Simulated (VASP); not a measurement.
SnAs, 2 atoms in the cell. It takes space group Fm-3m (No. 225, cubic). Conventional cell: a = 5.804 Å, b = 5.804 Å, c = 5.804 Å, α = 90.00°, β = 90.00°, γ = 90.00°. Sn (site symmetry m-3m) has 6 As at 2.90 Å as nearest neighbours. Around As (site symmetry m-3m) lie 6 Sn at 2.90 Å. The cell is a database's computed one.

```yaml
Program: VASP 6.6.1
Task: single point
Functional: PBE
Potentials_or_basis: VASP PAW PBE potentials, release 64 (Sn_d, As)
Cutoff: 520 eV
k_mesh: 16 × 16 × 16
Occupations: gaussian, width 0.1 eV
Spin: no spin polarisation
Dipole_correction: no
Further_INCAR_settings: ALGO = Normal; EDIFF = 1e-06; NBANDS = 16
```

Potentials or basis: VASP PAW PBE potentials, release 64 (Sn_d, As).

Run with:

```console
$ cat potpaw_PBE.64/Sn_d/POTCAR potpaw_PBE.64/As/POTCAR > POTCAR
$ mpirun -np 1 vasp_std > vasp.out
```

Hardware: 1 thread of Intel(R) Xeon(R) 6975P-C (Granite Rapids), on a shared host.

Problem. Estimate the wall time of this run.

Solution. It took 32 s on 1 thread of Intel(R) Xeon(R) 6975P-C (Granite Rapids) (shared host), peak memory 0.26 GiB. Counts: scf iterations 12, k points 145.
